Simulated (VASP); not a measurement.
# Yb3Si5 (P-62m) in VASP: single point with r2SCAN

Aim: the single point of Yb3Si5 with r2SCAN.

All numbers are computed with VASP 6.6.1; they aren't measurements. Logs are shortened: lines on timing, memory, paths and dates and some standing lists are left out, and cuts for length are marked.

## 1. The cell of the first run

The structure is hexagonal, space group P-62m (No. 189). The conventional cell has a = 6.932 Å, b = 6.932 Å, c = 4.253 Å, α = 90.00°, β = 90.00°, γ = 120.00°. Si (site symmetry -6) has 3 Si at 2.37 Å and 6 Yb at 3.13 Å within 3.2 Å. Si (site symmetry m2m) has 2 Si at 2.37 Å and 6 Yb at 3.11 to 3.21 Å within 3.3 Å. Yb (site symmetry m2m) has 10 Si at 3.11 to 3.21 Å and 8 Yb at 3.99 to 4.25 Å within 4.3 Å.

## 2. Single point, r2SCAN

POSCAR reads:

```
Yb3Si5
1.0
    6.9321835200      0.0000000000      0.0000000000
   -3.4660917600      6.0034470300      0.0000000000
    0.0000000000      0.0000000000      4.2527903200
Si Yb
5 3
Direct
    0.6666666667      0.3333333333      0.5000000000
    0.3333333333      0.6666666667      0.5000000000
    0.0000000000      0.3177340000      0.5000000000
    0.3177340000      0.0000000000      0.5000000000
    0.6822660000      0.6822660000      0.5000000000
    0.0000000000      0.6640670000      0.0000000000
    0.3359330000      0.3359330000      0.0000000000
    0.6640670000      0.0000000000      0.0000000000
```

INCAR.step1 reads:

```
SYSTEM = Yb3Si5
  PREC = Accurate
  ENCUT = 800
  ISMEAR = 0
  SIGMA = 0.1
  LREAL = .FALSE.
  LASPH = .TRUE.
  NELM = 200
  NBANDS = 56
  GGA = PE
  ALGO = Normal
  EDIFF = 1E-5
  LWAVE = .TRUE.
  LCHARG = .FALSE.
  GGA_COMPAT = .FALSE.
  LMAXMIX = 6
```

INCAR.step2 reads:

```
SYSTEM = Yb3Si5
  PREC = Accurate
  ENCUT = 800
  EDIFF = 1E-6
  ISMEAR = 0
  SIGMA = 0.1
  LREAL = .FALSE.
  LASPH = .TRUE.
  NELM = 200
  ALGO = Normal
  ISIF = 2
  LWAVE = .FALSE.
  LCHARG = .FALSE.
  METAGGA = R2SCAN
  LMIXTAU = .TRUE.
  NBANDS = 56
  ISTART = 1
  GGA_COMPAT = .FALSE.
  LMAXMIX = 6
```

KPOINTS reads:

```
regular mesh
0
G
  3 3 4
  0 0 0
```

Potentials or basis: VASP PAW PBE potentials, release 64 (Si, Yb).

Started as:

```bash
$ cat potpaw_PBE.64/Si/POTCAR potpaw_PBE.64/Yb/POTCAR > POTCAR
$ cp INCAR.step1 INCAR
$ mpirun -np 1 vasp_std > vasp.out
$ cp INCAR.step2 INCAR
$ mpirun -np 1 vasp_std > vasp.out
```

OUTCAR:

```text
SYSTEM = Yb3Si5
   PREC = Accurate
   ENCUT = 800
   EDIFF = 1E-6
   ISMEAR = 0
   LREAL = .FALSE.
   LASPH = .TRUE.
   NELM = 200
   ISIF = 2
   METAGGA = R2SCAN
   ISTART = 1

 ion  position               nearest neighbor table
   1  0.667  0.333  0.500-   4 2.37   3 2.37   5 2.37   8 3.13   8 3.13   6 3.13   6 3.13   7 3.13
                             7 3.13
   2  0.333  0.667  0.500-   4 2.37   3 2.37   5 2.37   8 3.13   8 3.13   6 3.13   6 3.13   7 3.13
                             7 3.13
   3  0.000  0.318  0.500-   2 2.37   1 2.37   8 3.11   8 3.11   7 3.11   7 3.11   6 3.21   6 3.21

   4  0.318  0.000  0.500-   2 2.37   1 2.37   6 3.11   7 3.11   6 3.11   7 3.11   8 3.21   8 3.21

   5  0.682  0.682  0.500-   1 2.37   2 2.37   8 3.11   8 3.11   6 3.11   6 3.11   7 3.21   7 3.21

   6  0.000  0.664  0.000-   4 3.11   4 3.11   5 3.11   5 3.11   1 3.13   1 3.13   2 3.13   2 3.13
                             3 3.21   3 3.21
   7  0.336  0.336  0.000-   4 3.11   4 3.11   3 3.11   3 3.11   2 3.13   2 3.13   1 3.13   1 3.13
                             5 3.21   5 3.21
   8  0.664  0.000  0.000-   3 3.11   5 3.11   3 3.11   5 3.11   1 3.13   1 3.13   2 3.13   2 3.13
                             4 3.21   4 3.21

  LATTYP: Found a hexagonal cell.
 ALAT       =     6.9321835200
 C/A-ratio  =     0.6134849586

  Lattice vectors:

 A1 = (   6.9321835200,   0.0000000000,   0.0000000000)
 A2 = (  -3.4660917600,   6.0034470300,   0.0000000000)
 A3 = (   0.0000000000,   0.0000000000,   4.2527903200)

Analysis of symmetry for initial positions (statically):
=====================================================================
 Subroutine PRICEL returns:
 Original cell was already a primitive cell.

 Routine SETGRP: Setting up the symmetry group for a
 hexagonal supercell.

 Subroutine GETGRP returns: Found 12 space group operations
 (whereof 12 operations were pure point group operations)
 out of a pool of 24 trial point group operations.

The static configuration has the point symmetry D_3h.

Analysis of symmetry for dynamics (positions and initial velocities):
=====================================================================
 Subroutine PRICEL returns:
 Original cell was already a primitive cell.

 Routine SETGRP: Setting up the symmetry group for a
 hexagonal supercell.

 Subroutine GETGRP returns: Found 12 space group operations
 (whereof 12 operations were pure point group operations)
 out of a pool of 24 trial point group operations.

The dynamic configuration has the point symmetry D_3h.

 Subroutine INISYM returns: Found 12 space group operations
 (whereof 12 operations are pure point group operations),
 and found     1 'primitive' translations

----------------------------------------------------------------------------------------

                                     Primitive cell

  volume of cell :     176.9884

  direct lattice vectors                    reciprocal lattice vectors
     6.932183520  0.000000000  0.000000000     0.144254692  0.083285485  0.000000000
    -3.466091760  6.003447030  0.000000000     0.000000000  0.166570971  0.000000000
     0.000000000  0.000000000  4.252790320     0.000000000  0.000000000  0.235139738

  length of vectors
     6.932183520  6.932183518  4.252790320     0.166570971  0.166570971  0.235139738

  position of ions in fractional coordinates (direct lattice)
     0.666666667  0.333333333  0.500000000
     0.333333333  0.666666667  0.500000000
     0.000000000  0.317734000  0.500000000
     0.317734000  0.000000000  0.500000000
     0.682266000  0.682266000  0.500000000
     0.000000000  0.664067000  0.000000000
     0.335933000  0.335933000  0.000000000
     0.664067000  0.000000000  0.000000000

  ion indices of the primitive-cell ions
   primitive index   ion index
                 1           1
                 2           2
                 3           3
                 4           4
                 5           5
                 6           6
                 7           7
                 8           8

----------------------------------------------------------------------------------------

 KPOINTS: regular mesh

Automatic generation of k-mesh.
 Grid dimensions read from file:
 generate k-points for:    3    3    4

 Generating k-lattice:

  Cartesian coordinates                     Fractional coordinates (reciprocal lattice)
     0.048084897  0.027761828  0.000000000     0.333333333  0.000000000  0.000000000
     0.000000000  0.055523657  0.000000000     0.000000000  0.333333333  0.000000000
     0.000000000  0.000000000  0.058784934     0.000000000  0.000000000  0.250000000

  Length of vectors
     0.055523657  0.055523657  0.058784934

  Shift w.r.t. Gamma in fractional coordinates (k-lattice)
     0.000000000  0.000000000  0.000000000

 Subroutine IBZKPT returns following result:
 ===========================================

 Found      9 irreducible k-points:

 Following reciprocal coordinates:
            Coordinates               Weight
  0.000000  0.000000  0.000000      1.000000
  0.333333  0.000000  0.000000      6.000000
  0.333333  0.333333  0.000000      2.000000
  0.000000  0.000000  0.250000      2.000000
  0.333333  0.000000  0.250000     12.000000
  0.333333  0.333333  0.250000      4.000000
  0.000000  0.000000  0.500000      1.000000
  0.333333  0.000000  0.500000      6.000000
  0.333333  0.333333  0.500000      2.000000
   k-points           NKPTS =      9   k-points in BZ     NKDIM =      9   number of bands    NBANDS=     56
   number of dos      NEDOS =    301   number of ions     NIONS =      8
   total plane-waves  NPLWV = 163840
   dimension x,y,z NGX =    64 NGY =   64 NGZ =   40
   dimension x,y,z NGXF=   128 NGYF=  128 NGZF=   80
   ions per type =               5   3
   NGX,Y,Z   is equivalent  to a cutoff of  15.35, 15.35, 15.64 a.u.
   NGXF,Y,Z  is equivalent  to a cutoff of  30.70, 30.70, 31.27 a.u.
 SYSTEM =  Yb3Si5
   PREC   = accura    normal or accurate (medium, high low for compatibility)
   ISTART =      1    job   : 0-new  1-cont  2-samecut
   ICHARG =      0    charge: 1-file 2-atom 10-const
   ISPIN  =      1    spin polarized calculation?
   LNONCOLLINEAR =      F non collinear calculations
   LSORBIT =      F    spin-orbit coupling
   LASPH  =      T    aspherical Exc in radial PAW
   ENCUT  =  800.0 eV  58.80 Ry    7.67 a.u.  15.99 15.99  9.81*2*pi/ulx,y,z
   NELM   =    200;   NELMIN=  2; NELMDL=  0     # of ELM steps
   EDIFF  = 0.1E-05   stopping-criterion for ELM
   LREAL  =      F    real-space projection
   EDIFFG = 0.1E-04   stopping-criterion for IOM
   NSW    =      0    number of steps for IOM
   IBRION =     -1    ionic relax: 0-MD 1-quasi-New 2-CG
   NFREE  =      0    steps in history (QN), initial steepest desc. (CG)
   ISIF   =      2    stress and relaxation
   ISYM   =      2    0-nonsym 1-usesym 2-fastsym
   POTIM  = 0.5000    time-step for ionic-motion
   TEBEG  =    0.0;   TEEND  =   0.0 temperature during run
   PSTRESS=    0.0 pullay stress
   NELECT =      92.0000    total number of electrons
   NUPDOWN=      -1.0000    fix difference up-down
   EMIN   =  10.00;   EMAX   =-10.00  energy-range for DOS
   EFERMI =   0.00;   METHOD = LEGACY
   ISMEAR =     0;   SIGMA  =   0.10  broadening in eV -4-tet -1-fermi 0-gaus
   EFERMI_NEDOS =   21; number of points for ismear=-14 and -15
   IALGO  =     38    algorithm
   IMIX   =      4    mixing-type and parameters
     AMIX     =   0.40;   BMIX     =  1.00
     AMIX_MAG =   1.60;   BMIX_MAG =  1.00
  volume/ion in A,a.u.               =      22.12       149.30
  Fermi-wavevector in a.u.,A,eV,Ry     =   1.316303  2.487452 23.574183  1.732654
  Thomas-Fermi vector in A             =   2.446425
   LORBIT       =      0    0 simple, 1 ext, 2 COOP (PROOUT), +10 PAW based schemes
   METAGGA = R2SCAN    functional components
   LHFCALC =     F    Hartree Fock is set to
   AEXX    =    0.0000 exact exchange contribution
   IVDW    =     0    specifies the selected vdW correction
   LEPSILON=     F    determine dielectric tensor
   LRPA    =     F    only Hartree local field effects (RPA)
 non-spin polarized calculation
 Gauss-broadening in eV      SIGMA  =   0.10
  energy-cutoff  :      800.00
  volume of cell :      176.99
 maximum number of plane-waves:      9127
 NGX is ok and might be reduce to    64
   NGX = 31   NGY = 31   NGZ = 19

 number of electron      92.0000014 magnetization

 Free energy of the ion-electron system (eV)
  ---------------------------------------------------
  ext. energy  EPLUGINS =         0.00000000
  ---------------------------------------------------
  free energy    TOTEN  =      -154.92824409 eV

  energy without entropy =     -154.88933649  energy(sigma->0) =     -154.90879029

 E-fermi :   4.5555     XC(G=0): -10.7976

 val. band max:        4.5485767973   @ k =   0.3333   0.3333   0.0000
 cond. band min:       4.6521215411   @ k =   0.3333   0.0000   0.0000
 fundamental gap:      0.1035447438
 Fermi energy:         4.5554931145

 k-point     1 :       0.0000    0.0000    0.0000
  band No.  band energies     occupation
      1     -48.5086      2.00000
      2     -48.5044      2.00000
      3     -48.5044      2.00000
      4     -20.2338      2.00000
      5     -20.2334      2.00000
      6     -20.2334      2.00000
[... 48 lines left out ...]
     55       8.1971      0.00000
     56       8.6131      0.00000

 k-point     2 :       0.3333    0.0000    0.0000
  band No.  band energies     occupation
      1     -48.5074      2.00000
      2     -48.5052      2.00000
      3     -48.5047      2.00000
      4     -20.2661      2.00000
      5     -20.2412      2.00000
      6     -20.2067      2.00000
[... 48 lines left out ...]
     55       8.2163      0.00000
     56       8.5080      0.00000

 k-point     3 :       0.3333    0.3333    0.0000
  band No.  band energies     occupation
      1     -48.5059      2.00000
      2     -48.5059      2.00000
      3     -48.5056      2.00000
      4     -20.2425      2.00000
      5     -20.2376      2.00000
      6     -20.2376      2.00000
[... 48 lines left out ...]
     55       8.4564      0.00000
     56       8.4564      0.00000

 k-point     4 :       0.0000    0.0000    0.2500
  band No.  band energies     occupation
      1     -48.5082      2.00000
      2     -48.5040      2.00000
      3     -48.5040      2.00000
      4     -20.2481      2.00000
      5     -20.2296      2.00000
      6     -20.2285      2.00000
[... 48 lines left out ...]
     55       8.7074      0.00000
     56       8.7074      0.00000

 k-point     5 :       0.3333    0.0000    0.2500
  band No.  band energies     occupation
      1     -48.5070      2.00000
      2     -48.5048      2.00000
      3     -48.5043      2.00000
      4     -20.2601      2.00000
      5     -20.2392      2.00000
      6     -20.2359      2.00000
[... 48 lines left out ...]
     55       8.5481      0.00000
     56       8.8811      0.00000

 k-point     6 :       0.3333    0.3333    0.2500
  band No.  band energies     occupation
      1     -48.5055      2.00000
      2     -48.5055      2.00000
      3     -48.5052      2.00000
      4     -20.2383      2.00000
      5     -20.2336      2.00000
      6     -20.2336      2.00000
[... 48 lines left out ...]
     55       8.6456      0.00000
     56       8.6456      0.00000

 k-point     7 :       0.0000    0.0000    0.5000
  band No.  band energies     occupation
      1     -48.5078      2.00000
      2     -48.5036      2.00000
      3     -48.5036      2.00000
      4     -20.2816      2.00000
      5     -20.2423      2.00000
      6     -20.2423      2.00000
[... 48 lines left out ...]
     55       8.9352      0.00000
     56       8.9831      0.00000

 k-point     8 :       0.3333    0.0000    0.5000
  band No.  band energies     occupation
      1     -48.5066      2.00000
      2     -48.5044      2.00000
      3     -48.5039      2.00000
      4     -20.2706      2.00000
      5     -20.2541      2.00000
      6     -20.2502      2.00000
[... 48 lines left out ...]
     55       8.3982      0.00000
     56       8.9447      0.00000

 k-point     9 :       0.3333    0.3333    0.5000
  band No.  band energies     occupation
      1     -48.5051      2.00000
      2     -48.5051      2.00000
      3     -48.5048      2.00000
      4     -20.2571      2.00000
      5     -20.2571      2.00000
      6     -20.2518      2.00000
[... 48 lines left out ...]
     55       8.9840      0.00000
     56       9.3205      0.00000

------------------------ aborting loop because EDIFF is reached ----------------------------------------

  FORCE on cell =-STRESS in cart. coord.  units (eV):
  Direction    XX          YY          ZZ          XY          YZ          ZX
  --------------------------------------------------------------------------------------
  -------------------------------------------------------------------------------------
  Total       -4.5604556     -4.5604556     -6.2093187      0.0000000      0.0000000      0.0000000
  in kB      -41.2832721    -41.2832720    -56.2095139      0.0000000      0.0000000      0.0000000
  external PRESSURE =     -46.2586860 kB  Pullay stress =       0.0000000 kB

 VOLUME and BASIS-vectors are now :
 -----------------------------------------------------------------------------
  energy-cutoff  :      800.00
  volume of cell :      176.99
      direct lattice vectors                 reciprocal lattice vectors
     6.932183520  0.000000000  0.000000000     0.144254692  0.083285485  0.000000000
    -3.466091760  6.003447030  0.000000000     0.000000000  0.166570971  0.000000000
     0.000000000  0.000000000  4.252790320     0.000000000  0.000000000  0.235139738

 POSITION                                       TOTAL-FORCE (eV/Angst)
 -----------------------------------------------------------------------------------
      3.46609      2.00115      2.12640         0.000000     -0.000000     -0.000000
     -0.00000      4.00230      2.12640         0.000000     -0.000000     -0.000000
     -1.10130      1.90750      2.12640         0.066456     -0.115105      0.000000
      2.20259      0.00000      2.12640        -0.132912     -0.000000     -0.000000
      2.36480      4.09595      2.12640         0.066456      0.115105      0.000000
     -2.30172      3.98669      0.00000         0.136893     -0.237105     -0.000000
      1.16437      2.01676      0.00000         0.136893      0.237105      0.000000
      4.60343      0.00000      0.00000        -0.273786     -0.000000     -0.000000
 -----------------------------------------------------------------------------------
    total drift:                               -0.000001     -0.000001      0.000000

  FREE ENERGIE OF THE ION-ELECTRON SYSTEM (eV)
  ---------------------------------------------------
  free  energy   TOTEN  =      -154.9282440919 eV

  energy  without entropy=     -154.8893364853  energy(sigma->0) =     -154.90879029
```

Wall time 76 min (1 thread of Oxide Virtual Turin-like, shared host); peak memory 0.52 GiB.

Results:

```
Free energy            : -154.9282 eV
Pressure               : -4.6 GPa
Largest force          : 0.274 eV/Å
Band gap on the k mesh : zero (bands 46 and 47 overlap by 0.39 eV)
```

Forces on the atoms (eV/Å):
```
Si   0.000  0.000  0.000
Si   0.000  0.000  0.000
Si   0.066 -0.115  0.000
Si  -0.133  0.000  0.000
Si   0.066  0.115  0.000
Yb   0.137 -0.237  0.000
Yb   0.137  0.237  0.000
Yb  -0.274  0.000  0.000
```

Levels at points of the mesh, in eV from the Fermi level:
```csv
k point,band 45,band 46,band 47,band 48,band 49,band 50
"(0.00, 0.00, 0.00)",-0.16,-0.13,-0.13,1.71,1.95,2.29
"(0.00, 0.00, 0.50)",0.16,0.21,0.21,1.16,1.16,2.00
```

Caveat: the k points lie up to 0.37 Å⁻¹ apart; the PAW data sets were made with another functional, which shifts forces and pressure a little; spin-orbit coupling is left out, which moves the levels of the heavy elements. Spin polarisation is off, so any magnetic state and its effect on volume and gap are missing.

The gap in the log of VASP goes by the Fermi energy; the results here count the filled bands.